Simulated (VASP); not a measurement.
# RbLaTa2O7 (P1) in VASP: a series of runs

Runs on RbLaTa2O7. Level: r2SCAN. Tasks: single point.

All numbers are computed with VASP 6.6.1; they aren't measurements. Logs are shortened: lines on timing, memory, paths and dates and some standing lists are left out, and cuts for length are marked.

## 1. The cell of the first run

The typed cell holds 22 atoms: a = 5.585 Å, b = 5.585 Å, c = 11.428 Å, α = 90.00°, β = 90.00°, γ = 90.00°.

## 2. Single point, r2SCAN

The input, POSCAR:

```
RbLaTa2O7
1.0
   -3.9494980000     -3.9494980000      0.0000000000
    3.9494980000     -3.9494980000      0.0000000000
    0.0000000000      0.0000000000     11.4276030000
Rb La Ta O
2 2 4 14
Direct
   -0.1185467115      0.5213320782      0.5268558945
    0.4388026023     -0.0430814245      0.4625904488
    0.0158880951      0.4663250874      0.0085932282
    0.5131538236     -0.0053171314      0.0130298541
    0.4939868307      0.4701103786      0.2173246655
    0.5133817007      0.4757313461      0.8088397891
   -0.0163944886     -0.0231548415      0.2064212416
    0.0176984518     -0.0361311741      0.8172405009
    0.5413725998      0.4184455847      0.0076656496
    0.2367136279      0.2695785642      0.1955878236
    0.2823017001      0.7409929059      0.1591059822
    0.2747057981      0.2273073692      0.8364308771
    0.2840360978      0.7448288365      0.8548249357
    0.5432462556      0.5819853561      0.3644421319
    0.4810864571      0.5254212054      0.6614948034
    0.0281934565      0.0354855225      0.0015313798
    0.7790990146      0.6990635266      0.1716370441
    0.7098876870      0.1911128959      0.1853407053
    0.7751491455      0.7336755203      0.8994362160
    0.8082546187      0.2330422752      0.8236547944
   -0.0732371557     -0.0457906296      0.3528473994
   -0.0421319368     -0.1335106386      0.6663252127
```

The input, INCAR.step1:

```
SYSTEM = RbLaTa2O7
PREC = Accurate
ENCUT = 520
ISMEAR = -1
SIGMA = 0.05
LREAL = Auto
LASPH = .True.
NELM = 80
NBANDS = 101
GGA = PE
ALGO = Normal
EDIFF = 1E-4
LWAVE = .True.
LCHARG = .False.
```

The input, INCAR.step2:

```
SYSTEM = RbLaTa2O7
PREC = Accurate
ENCUT = 520
EDIFF = 1E-6
ISMEAR = -1
SIGMA = 0.05
LREAL = Auto
LASPH = .True.
NELM = 80
ALGO = Normal
ISIF = 2
LWAVE = .False.
LCHARG = .False.
METAGGA = R2SCAN
LMIXTAU = .True.
NBANDS = 101
ISTART = 1
```

The input, KPOINTS:

```
regular mesh
0
Gamma
  2 2 1
  0 0 0
```

Potentials or basis: VASP PAW PBE potentials, release 64 (Rb_sv, La, Ta_pv, O).

Command:

```sh
$ cat potpaw_PBE.64/Rb_sv/POTCAR potpaw_PBE.64/La/POTCAR potpaw_PBE.64/Ta_pv/POTCAR potpaw_PBE.64/O/POTCAR > POTCAR
$ cp INCAR.step1 INCAR
$ mpirun -np 1 vasp_std > vasp.out
$ cp INCAR.step2 INCAR
$ mpirun -np 1 vasp_std > vasp.out
```

OUTCAR:

```text
SYSTEM = RbLaTa2O7
   PREC = Accurate
   ENCUT = 520
   EDIFF = 1E-6
   ISMEAR = -1
   LREAL = Auto
   LASPH = .True.
   NELM = 80
   ISIF = 2
   METAGGA = R2SCAN
   ISTART = 1

 ion  position               nearest neighbor table
   1  0.881  0.521  0.527-  22 2.54  14 2.67  15 2.71  21 3.14   2 3.55  15 3.69  21 3.75  20 3.78
                             6 3.83   2 4.02   2 4.07   5 4.16   8 4.21   2 4.49   7 4.50   8 4.61
   2  0.439  0.957  0.463-  14 2.45  21 3.00  21 3.12  15 3.32   1 3.55  22 3.59  10 3.69  14 3.71
                            18 3.75  22 3.75  11 3.77   7 3.88   5 3.92   1 4.02   5 4.02   1 4.07
   3  0.016  0.466  0.009-  19 2.37  16 2.41  17 2.63   9 2.66  10 2.70  20 2.74  11 2.74  12 2.78
                            13 2.78   8 3.54   7 3.55   8 3.56   5 3.58   6 3.60   6 3.62   7 3.64
   4  0.513  0.995  0.013-   9 2.37  19 2.44  18 2.51  11 2.54  13 2.62  16 2.72  12 2.74   7 3.43
                             5 3.54   6 3.56   8 3.56   8 3.60
   5  0.494  0.470  0.217-  14 1.81  10 1.84  18 2.00  11 2.03  17 2.11   9 2.43   4 3.54   3 3.58
                             2 3.92   2 4.02   1 4.16
   6  0.513  0.476  0.809-  15 1.72  12 1.95  13 2.04  20 2.14  19 2.30   9 2.30   4 3.56   3 3.60
                             3 3.62   1 3.83
   7  0.984  0.977  0.206-  21 1.71  18 1.96  17 1.97  10 2.17  11 2.19  16 2.38   4 3.43   3 3.55
                             3 3.64   2 3.88   2 4.22   1 4.50
   8  0.018  0.964  0.817-  22 1.84  20 1.91  13 1.97  12 2.07  19 2.09  16 2.14   3 3.54   3 3.56
                             4 3.56   4 3.60   1 4.21   1 4.61   2 4.69
   9  0.541  0.418  0.008-   6 2.30   4 2.37   5 2.43   3 2.66
  10  0.237  0.270  0.196-   5 1.84   7 2.17   3 2.70   2 3.69
  11  0.282  0.741  0.159-   5 2.03   7 2.19   4 2.54   3 2.74   2 3.77
  12  0.275  0.227  0.836-   6 1.95   8 2.07   4 2.74   3 2.78
  13  0.284  0.745  0.855-   8 1.97   6 2.04   4 2.62   3 2.78
  14  0.543  0.582  0.364-   5 1.81   2 2.45   1 2.67   2 3.71
  15  0.481  0.525  0.661-   6 1.72   1 2.71   2 3.32   1 3.69
  16  0.028  0.035  0.002-   8 2.14   7 2.38   3 2.41   4 2.72
  17  0.779  0.699  0.172-   7 1.97   5 2.11   3 2.63
  18  0.710  0.191  0.185-   7 1.96   5 2.00   4 2.51   2 3.75
  19  0.775  0.734  0.899-   8 2.09   6 2.30   3 2.37   4 2.44
  20  0.808  0.233  0.824-   8 1.91   6 2.14   3 2.74   1 3.78
  21  0.927  0.954  0.353-   7 1.71   2 3.00   2 3.12   1 3.14   1 3.75
  22  0.958  0.866  0.666-   8 1.84   1 2.54   2 3.59   2 3.75

  LATTYP: Found a simple tetragonal cell.
 ALAT       =     5.5854336362
 C/A-ratio  =     2.0459652275

  Lattice vectors:

 A1 = (  -3.9494980000,  -3.9494980000,   0.0000000000)
 A2 = (   3.9494980000,  -3.9494980000,   0.0000000000)
 A3 = (   0.0000000000,   0.0000000000,  11.4276030000)

Analysis of symmetry for initial positions (statically):
=====================================================================
 Subroutine PRICEL returns:
 Original cell was already a primitive cell.

 Routine SETGRP: Setting up the symmetry group for a
 simple tetragonal supercell.

 Subroutine GETGRP returns: Found  1 space group operations
 (whereof  1 operations were pure point group operations)
 out of a pool of 16 trial point group operations.

The static configuration has the point symmetry C_1 .

Analysis of symmetry for dynamics (positions and initial velocities):
=====================================================================
 Subroutine PRICEL returns:
 Original cell was already a primitive cell.

 Routine SETGRP: Setting up the symmetry group for a
 simple tetragonal supercell.

 Subroutine GETGRP returns: Found  1 space group operations
 (whereof  1 operations were pure point group operations)
 out of a pool of 16 trial point group operations.

The dynamic configuration has the point symmetry C_1 .

 Subroutine INISYM returns: Found  1 space group operations
 (whereof  1 operations are pure point group operations),
 and found     1 'primitive' translations

[... 45 lines left out ...]
   TEBEG  =    0.0;   TEEND  =   0.0 temperature during run
   PSTRESS=    0.0 pullay stress
   NELECT =     168.0000    total number of electrons
   NUPDOWN=      -1.0000    fix difference up-down
   EMIN   =  10.00;   EMAX   =-10.00  energy-range for DOS
   EFERMI =   0.00;   METHOD = LEGACY
   ISMEAR =    -1;   SIGMA  =   0.05  broadening in eV -4-tet -1-fermi 0-gaus
   EFERMI_NEDOS =   21; number of points for ismear=-14 and -15
   IALGO  =     38    algorithm
   IMIX   =      4    mixing-type and parameters
     AMIX     =   0.40;   BMIX     =  1.00
     AMIX_MAG =   1.60;   BMIX_MAG =  1.00
  volume/ion in A,a.u.               =      16.20       109.36
  Fermi-wavevector in a.u.,A,eV,Ry     =   1.273958  2.407431 22.081817  1.622968
  Thomas-Fermi vector in A             =   2.406752
   LORBIT       =      0    0 simple, 1 ext, 2 COOP (PROOUT), +10 PAW based schemes
   METAGGA = R2SCAN    functional components
   LHFCALC =     F    Hartree Fock is set to
   AEXX    =    0.0000 exact exchange contribution
   IVDW    =     0    specifies the selected vdW correction
   LEPSILON=     F    determine dielectric tensor
   LRPA    =     F    only Hartree local field effects (RPA)
 non-spin polarized calculation
  energy-cutoff  :      520.00
  volume of cell :      356.51
 maximum number of plane-waves:      9632
 NGX is ok and might be reduce to    42
   NGX = 21   NGY = 21   NGZ = 43

 number of electron     168.0000001 magnetization

 Free energy of the ion-electron system (eV)
  ---------------------------------------------------
  ext. energy  EPLUGINS =         0.00000000
  ---------------------------------------------------
  free energy    TOTEN  =      -432.48914084 eV

  energy without entropy =     -432.48914084  energy(sigma->0) =     -432.48914084

 E-fermi :   2.7552     XC(G=0): -10.1975

 val. band max:        1.5408940398   @ k =   0.0000   0.0000   0.0000
 cond. band min:       4.3847848040   @ k =   0.0000   0.0000   0.0000
 fundamental gap:      2.8438907642
 Fermi energy:         2.7552258931

 k-point     1 :       0.0000    0.0000    0.0000
  band No.  band energies     occupation
      1     -34.0448      2.00000
      2     -33.8594      2.00000
      3     -33.8293      2.00000
      4     -33.8027      2.00000
      5     -33.7197      2.00000
      6     -33.6674      2.00000
[... 385 lines left out ...]
     95       6.9474      0.00000
     96       6.9874      0.00000
 [bands above 96 left out]

------------------------ aborting loop because EDIFF is reached ----------------------------------------

  FORCE on cell =-STRESS in cart. coord.  units (eV):
  Direction    XX          YY          ZZ          XY          YZ          ZX
  --------------------------------------------------------------------------------------
  -------------------------------------------------------------------------------------
  Total       -4.7574009     -4.7730505      7.8739517     -0.7847360      0.9307881     -4.5526709
  in kB      -21.3801818    -21.4505127     35.3862380     -3.5266733      4.1830445    -20.4601073
  external PRESSURE =      -2.4814855 kB  Pullay stress =       0.0000000 kB

 VOLUME and BASIS-vectors are now :
 -----------------------------------------------------------------------------
  energy-cutoff  :      520.00
  volume of cell :      356.51
      direct lattice vectors                 reciprocal lattice vectors
    -3.949498000 -3.949498000  0.000000000    -0.126598368 -0.126598368  0.000000000
     3.949498000 -3.949498000  0.000000000     0.126598368 -0.126598368  0.000000000
     0.000000000  0.000000000 11.427603000     0.000000000  0.000000000  0.087507415

 POSITION                                       TOTAL-FORCE (eV/Angst)
 -----------------------------------------------------------------------------------
     -1.42230     -5.54030      6.02070        -0.836503     -0.018349     -0.254574
      2.04630     -5.51240      5.28630         0.773001     -0.435163      0.735315
      1.77900     -1.90450      0.09820         0.234686      0.096097      0.056980
      1.90180     -5.95520      0.14890        -0.104964      0.482739     -0.411740
     -0.09430     -3.80770      2.48350         0.682969     -4.198520     -1.243939
     -0.14870     -3.90650      9.24310        -0.903730     -0.070576      4.532004
[... 14 lines left out ...]
      0.10840     -7.42890      4.03220        -0.526004     -0.523929      3.740660
     -0.36090     -7.20530      7.61450         0.285610     -1.041812      1.265347
 -----------------------------------------------------------------------------------
    total drift:                                0.001274      0.014122     -0.012314

  FREE ENERGIE OF THE ION-ELECTRON SYSTEM (eV)
  ---------------------------------------------------
  free  energy   TOTEN  =      -432.4891408397 eV

  energy  without entropy=     -432.4891408397  energy(sigma->0) =     -432.48914084
```

It took 13 min on 1 thread of AMD EPYC 9R45 (Zen 5), shared host; peak memory 0.47 GiB.

What came out:

```yaml
Free_energy: -432.4891 eV
Pressure: -0.2 GPa
Largest_force: 4.622 eV/Å
Band_gap_on_the_k_mesh: 2.84 eV
```

Forces on the atoms (eV/Å):
```
Rb  -0.837 -0.018 -0.255
Rb   0.773 -0.435  0.735
La   0.235  0.096  0.057
La  -0.105  0.483 -0.412
Ta   0.683 -4.199 -1.244
Ta  -0.904 -0.071  4.532
Ta  -1.369  0.363 -3.154
Ta   0.170  1.159 -1.099
O    0.376  0.769  0.573
O    0.098  3.680  0.431
O    0.861 -0.032  0.385
O   -0.405 -1.018 -0.694
O   -1.499  0.304  0.535
O   -0.946  2.077 -0.565
O    0.159 -0.217 -2.922
O    0.189 -0.194  2.118
O   -0.170 -0.723 -1.263
O   -0.290 -0.682  0.206
O    0.033  0.135 -2.641
O    3.190  0.090 -0.331
O   -0.526 -0.524  3.741
O    0.286 -1.042  1.265
```

Caveat: the k points lie up to 0.56 Å⁻¹ apart; the atoms stand as in a frame of molecular dynamics; the PAW data sets were made with another functional, which shifts forces and pressure a little; spin-orbit coupling is left out, which moves the levels of the heavy elements.

## 3. Single point, r2SCAN

The input, POSCAR:

```
RbLaTa2O7
1.0
   -3.9494980000     -3.9494980000      0.0000000000
    3.9494980000     -3.9494980000      0.0000000000
    0.0000000000      0.0000000000     11.4276030000
Rb La Ta O
2 2 4 14
Direct
    0.0014305616      0.5175721066      0.5245544494
    0.4257756302      0.0078997381      0.4624679384
   -0.0582985483      0.4401192253      0.0047166497
    0.5003927081     -0.0259526654      0.0209317737
    0.5105965366      0.4805927234      0.2191360690
    0.4808459202      0.4538551482      0.8100211392
    0.0228889849      0.0046081806      0.2151194787
    0.0201671200     -0.0320167272      0.8056807714
    0.5380557225      0.4406002991      0.0154800617
    0.3241424606      0.1761996082      0.2078476125
    0.2189012376      0.6931387229      0.1593422523
    0.1986708184      0.2496899606      0.8569163630
    0.3078872302      0.7796940269      0.8359058326
    0.5202306724      0.5384608373      0.3785833302
    0.4988482081      0.4075961046      0.6594296284
   -0.0193948699      0.0034434756      0.0238457706
    0.7372076147      0.7272063437      0.1746648007
    0.7832134616      0.2577795963      0.1734046939
    0.7492724392      0.6789597058      0.8405699778
    0.7335489219      0.1857071456      0.8268575658
   -0.0792505782     -0.0000253197      0.3631207699
    0.0089378448      0.0058488446      0.6408868071
```

The input, INCAR.step1:

```
PREC     = Accurate       # precision mode
ENCUT    = 520            # plane-wave cutoff, eV
ISMEAR   = -1             # smearing method
SIGMA    = 0.05           # smearing width, eV
LREAL    = Auto         
LASPH    = True           # aspherical terms in the spheres
NELM     = 80             # most SCF steps
NBANDS   = 101            # bands
GGA      = PE             # functional
ALGO     = Normal         # electronic algorithm
EDIFF    = 1E-4           # SCF threshold, eV
LWAVE    = True           # write WAVECAR
LCHARG   = False          # write CHGCAR
```

The input, INCAR.step2:

```
PREC     = Accurate       # precision mode
ENCUT    = 520            # plane-wave cutoff, eV
EDIFF    = 1E-6           # SCF threshold, eV
ISMEAR   = -1             # smearing method
SIGMA    = 0.05           # smearing width, eV
LREAL    = Auto         
LASPH    = True           # aspherical terms in the spheres
NELM     = 80             # most SCF steps
ALGO     = Normal         # electronic algorithm
ISIF     = 2              # what is computed and relaxed
LWAVE    = False          # write WAVECAR
LCHARG   = False          # write CHGCAR
METAGGA  = R2SCAN         # meta-GGA
LMIXTAU  = True         
NBANDS   = 101            # bands
ISTART   = 1
```

The input, KPOINTS:

```
Automatic mesh
0
Gamma
  2 2 1
```

Potentials or basis: VASP PAW PBE potentials, release 64 (Rb_sv, La, Ta_pv, O).

Command:

```sh
$ cat potpaw_PBE.64/Rb_sv/POTCAR potpaw_PBE.64/La/POTCAR potpaw_PBE.64/Ta_pv/POTCAR potpaw_PBE.64/O/POTCAR > POTCAR
$ cp INCAR.step1 INCAR
$ mpirun -np 1 vasp_std > vasp.out
$ cp INCAR.step2 INCAR
$ mpirun -np 1 vasp_std > vasp.out
```

It took 11 min on 1 thread of AMD EPYC 9R45 (Zen 5), shared host; peak memory 0.46 GiB.

Results (log left out):

```yaml
Free_energy: -432.2462 eV
Pressure: -5.5 GPa
Largest_force: 4.813 eV/Å
Band_gap_on_the_k_mesh: 3.17 eV
```

Forces on the atoms (eV/Å):
```
Rb   0.159  0.371  0.076
Rb  -0.205 -0.469  0.582
La   0.383 -1.915 -0.117
La  -0.894 -0.008 -0.423
Ta   1.849 -2.053  0.901
Ta  -1.387 -1.604  0.683
Ta  -0.260  3.404 -1.685
Ta   2.544  1.940 -3.595
O    0.801  1.625 -0.556
O    0.319  0.907 -0.025
O   -0.847 -0.842  1.190
O   -0.441 -1.108 -0.378
O    0.044  1.574  0.465
O   -0.294  0.946 -2.130
O    0.812  0.232 -1.342
O   -0.340 -0.203 -0.540
O    0.794 -0.608 -0.131
O   -0.882  0.239  1.572
O   -0.751 -2.504  0.133
O    0.550  0.458  1.567
O   -0.766 -0.554  0.103
O   -1.189  0.174  3.651
```

Stress tensor (GPa, compression positive):
```
-5.85  0.33 -1.24
 0.33 -4.32  1.66
-1.24  1.66 -6.24
```

Levels at points of the mesh, in eV from the valence-band top:
```csv
k point,band 82,band 83,band 84,band 85,band 86,band 87
"(0.00, 0.00, 0.00)",-0.22,-0.09,0.00,3.17,3.22,4.51
"(0.50, 0.00, 0.00)",-0.35,-0.33,-0.05,3.85,4.12,4.40
"(0.00, 0.50, 0.00)",-0.37,-0.34,-0.07,3.99,4.07,4.17
"(0.50, 0.50, 0.00)",-0.36,-0.24,-0.05,4.12,4.38,4.43
```

Caveat: the k points lie up to 0.56 Å⁻¹ apart; the atoms stand as in a frame of molecular dynamics; the PAW data sets were made with another functional, which shifts forces and pressure a little; spin-orbit coupling is left out, which moves the levels of the heavy elements.

## 4. Single point, r2SCAN

The input, POSCAR:

```
RbLaTa2O7
1.0
   -3.9494980000     -3.9494980000      0.0000000000
    3.9494980000     -3.9494980000      0.0000000000
    0.0000000000      0.0000000000     11.4276030000
Rb La Ta O
2 2 4 14
Direct
    0.0660590283      0.4908471912      0.5202315831
    0.5642615846      0.0470059739      0.5054428300
    0.0317128911      0.4745286616      0.0204679844
    0.4407395573     -0.0305355263     -0.0055917238
    0.5023043435      0.4689836531      0.2066050072
    0.4788330061      0.4748324977      0.8054445014
   -0.0039625289     -0.0342195388      0.2141743986
   -0.0373465185     -0.0361311741      0.8082009849
    0.4500571971      0.4337260077      0.0080681837
    0.2363591525      0.2182302662      0.2052311408
    0.2252817953      0.7335995613      0.1554131693
    0.1974554741      0.2162173522      0.8405874793
    0.1958476748      0.7071531622      0.8511058706
    0.4804281456      0.4850616458      0.3640570993
    0.6353085886      0.5557288547      0.6744108979
   -0.0130016524      0.0138118819      0.0206605007
    0.7282697700      0.7588306159      0.1725121182
    0.7478925170      0.2213699057      0.1913437140
    0.6990508667      0.7176355071      0.8674960094
    0.7174202899      0.2206736147      0.8445778174
    0.0026712256     -0.0723003278      0.3683537134
   -0.0607292370     -0.0107482014      0.6558505751
```

The input, INCAR.step1:

```
PREC = Accurate ; ENCUT = 520
ISMEAR = -1 ; SIGMA = 0.05
LREAL = Auto ; LASPH = True
NELM = 100 ; NBANDS = 101
GGA = PE ; ALGO = Normal
EDIFF = 1E-4 ; LWAVE = True
LCHARG = False
```

The input, INCAR.step2:

```
PREC = Accurate ; ENCUT = 520
EDIFF = 1E-6 ; ISMEAR = -1
SIGMA = 0.05 ; LREAL = Auto
LASPH = True ; NELM = 100
ALGO = Normal ; ISIF = 2
LWAVE = False ; LCHARG = False
METAGGA = R2SCAN ; LMIXTAU = True
NBANDS = 101 ; ISTART = 1
```

KPOINTS is that of step 3.

Command:

```sh
$ cat potpaw_PBE.64/Rb_sv/POTCAR potpaw_PBE.64/La/POTCAR potpaw_PBE.64/Ta_pv/POTCAR potpaw_PBE.64/O/POTCAR > POTCAR
$ cp INCAR.step1 INCAR
$ mpirun -np 1 vasp_std > vasp.out
$ cp INCAR.step2 INCAR
$ mpirun -np 1 vasp_std > vasp.out
```

Run time: 10 min. Hardware: 1 thread of AMD EPYC 9R45 (Zen 5), shared host; peak memory 0.47 GiB.

Results (log left out):

| Property | Result |
| --- | --- |
| Free energy | -432.5014 eV |
| Pressure | -2.4 GPa |
| Largest force | 3.360 eV/Å |
| Band gap on the k mesh | 2.29 eV |

Forces in eV/Å, atoms in the order of the input:
```
Rb   0.377  0.004 -0.363
Rb  -0.201  0.278 -0.490
La   0.781  2.542 -0.055
La  -0.302 -1.320  1.466
Ta  -0.531 -0.112  1.417
Ta  -1.968 -1.267  2.107
Ta   1.188 -0.171 -0.338
Ta   1.796  0.312  2.269
O   -0.008  0.018  0.241
O    0.378 -1.997 -1.284
O   -2.537 -0.019  0.285
O   -0.778 -1.407 -1.239
O   -0.807 -0.518 -1.061
O    0.091 -0.440 -0.492
O    0.758  2.236 -1.301
O   -0.463 -0.685 -1.451
O   -0.636  3.246 -0.587
O    2.412 -0.716 -0.221
O    0.561 -1.237  0.824
O    0.638  1.189 -0.281
O   -0.181  0.251  1.620
O   -0.568 -0.185 -1.068
```

Stress tensor (GPa, compression positive):
```
-3.65  0.20  0.85
 0.20 -3.69 -1.90
 0.85 -1.90  0.13
```

Levels at points of the mesh, in eV from the valence-band top:
```
           k point  band 81  band 82  band 83  band 84  band 85  band 86  band 87  band 88
(0.00, 0.00, 0.00)    -0.34    -0.25    -0.06     0.00     2.29     3.15     3.74     4.26
(0.50, 0.00, 0.00)    -0.64    -0.43    -0.25    -0.07     3.27     3.82     3.94     4.26
(0.00, 0.50, 0.00)    -0.70    -0.44    -0.15    -0.06     3.38     3.70     3.89     4.23
(0.50, 0.50, 0.00)    -0.73    -0.26    -0.17    -0.08     3.60     4.05     4.34     4.56
```

Caveat: the k points lie up to 0.56 Å⁻¹ apart; the atoms stand as in a frame of molecular dynamics; the PAW data sets were made with another functional, which shifts forces and pressure a little; spin-orbit coupling is left out, which moves the levels of the heavy elements.

## 5. Summary

```csv
cell,gap on the mesh (eV),pressure (GPa),largest force (eV/Å)
"as given, atomic positions A",2.84,-0.2,4.62
"as given, atomic positions B",3.17,-5.5,4.81
"as given, atomic positions C",2.29,-2.4,3.36
```

Alike in all rows: task single point; level r2SCAN; potentials or basis VASP PAW PBE potentials, release 64 (Rb_sv, La, Ta_pv, O); no spin polarisation; k mesh 2 × 2 × 1; cutoff (eV) 520; smearing fermi-dirac 0.05 eV.

Caveats: all runs use coarse meshes; the atoms stand as in a frame of molecular dynamics; the PAW data sets were made with another functional, which shifts forces and pressure a little; spin-orbit coupling is left out, which moves the levels of the heavy elements.

Absolute energies hang on the potentials; compare differences alone.
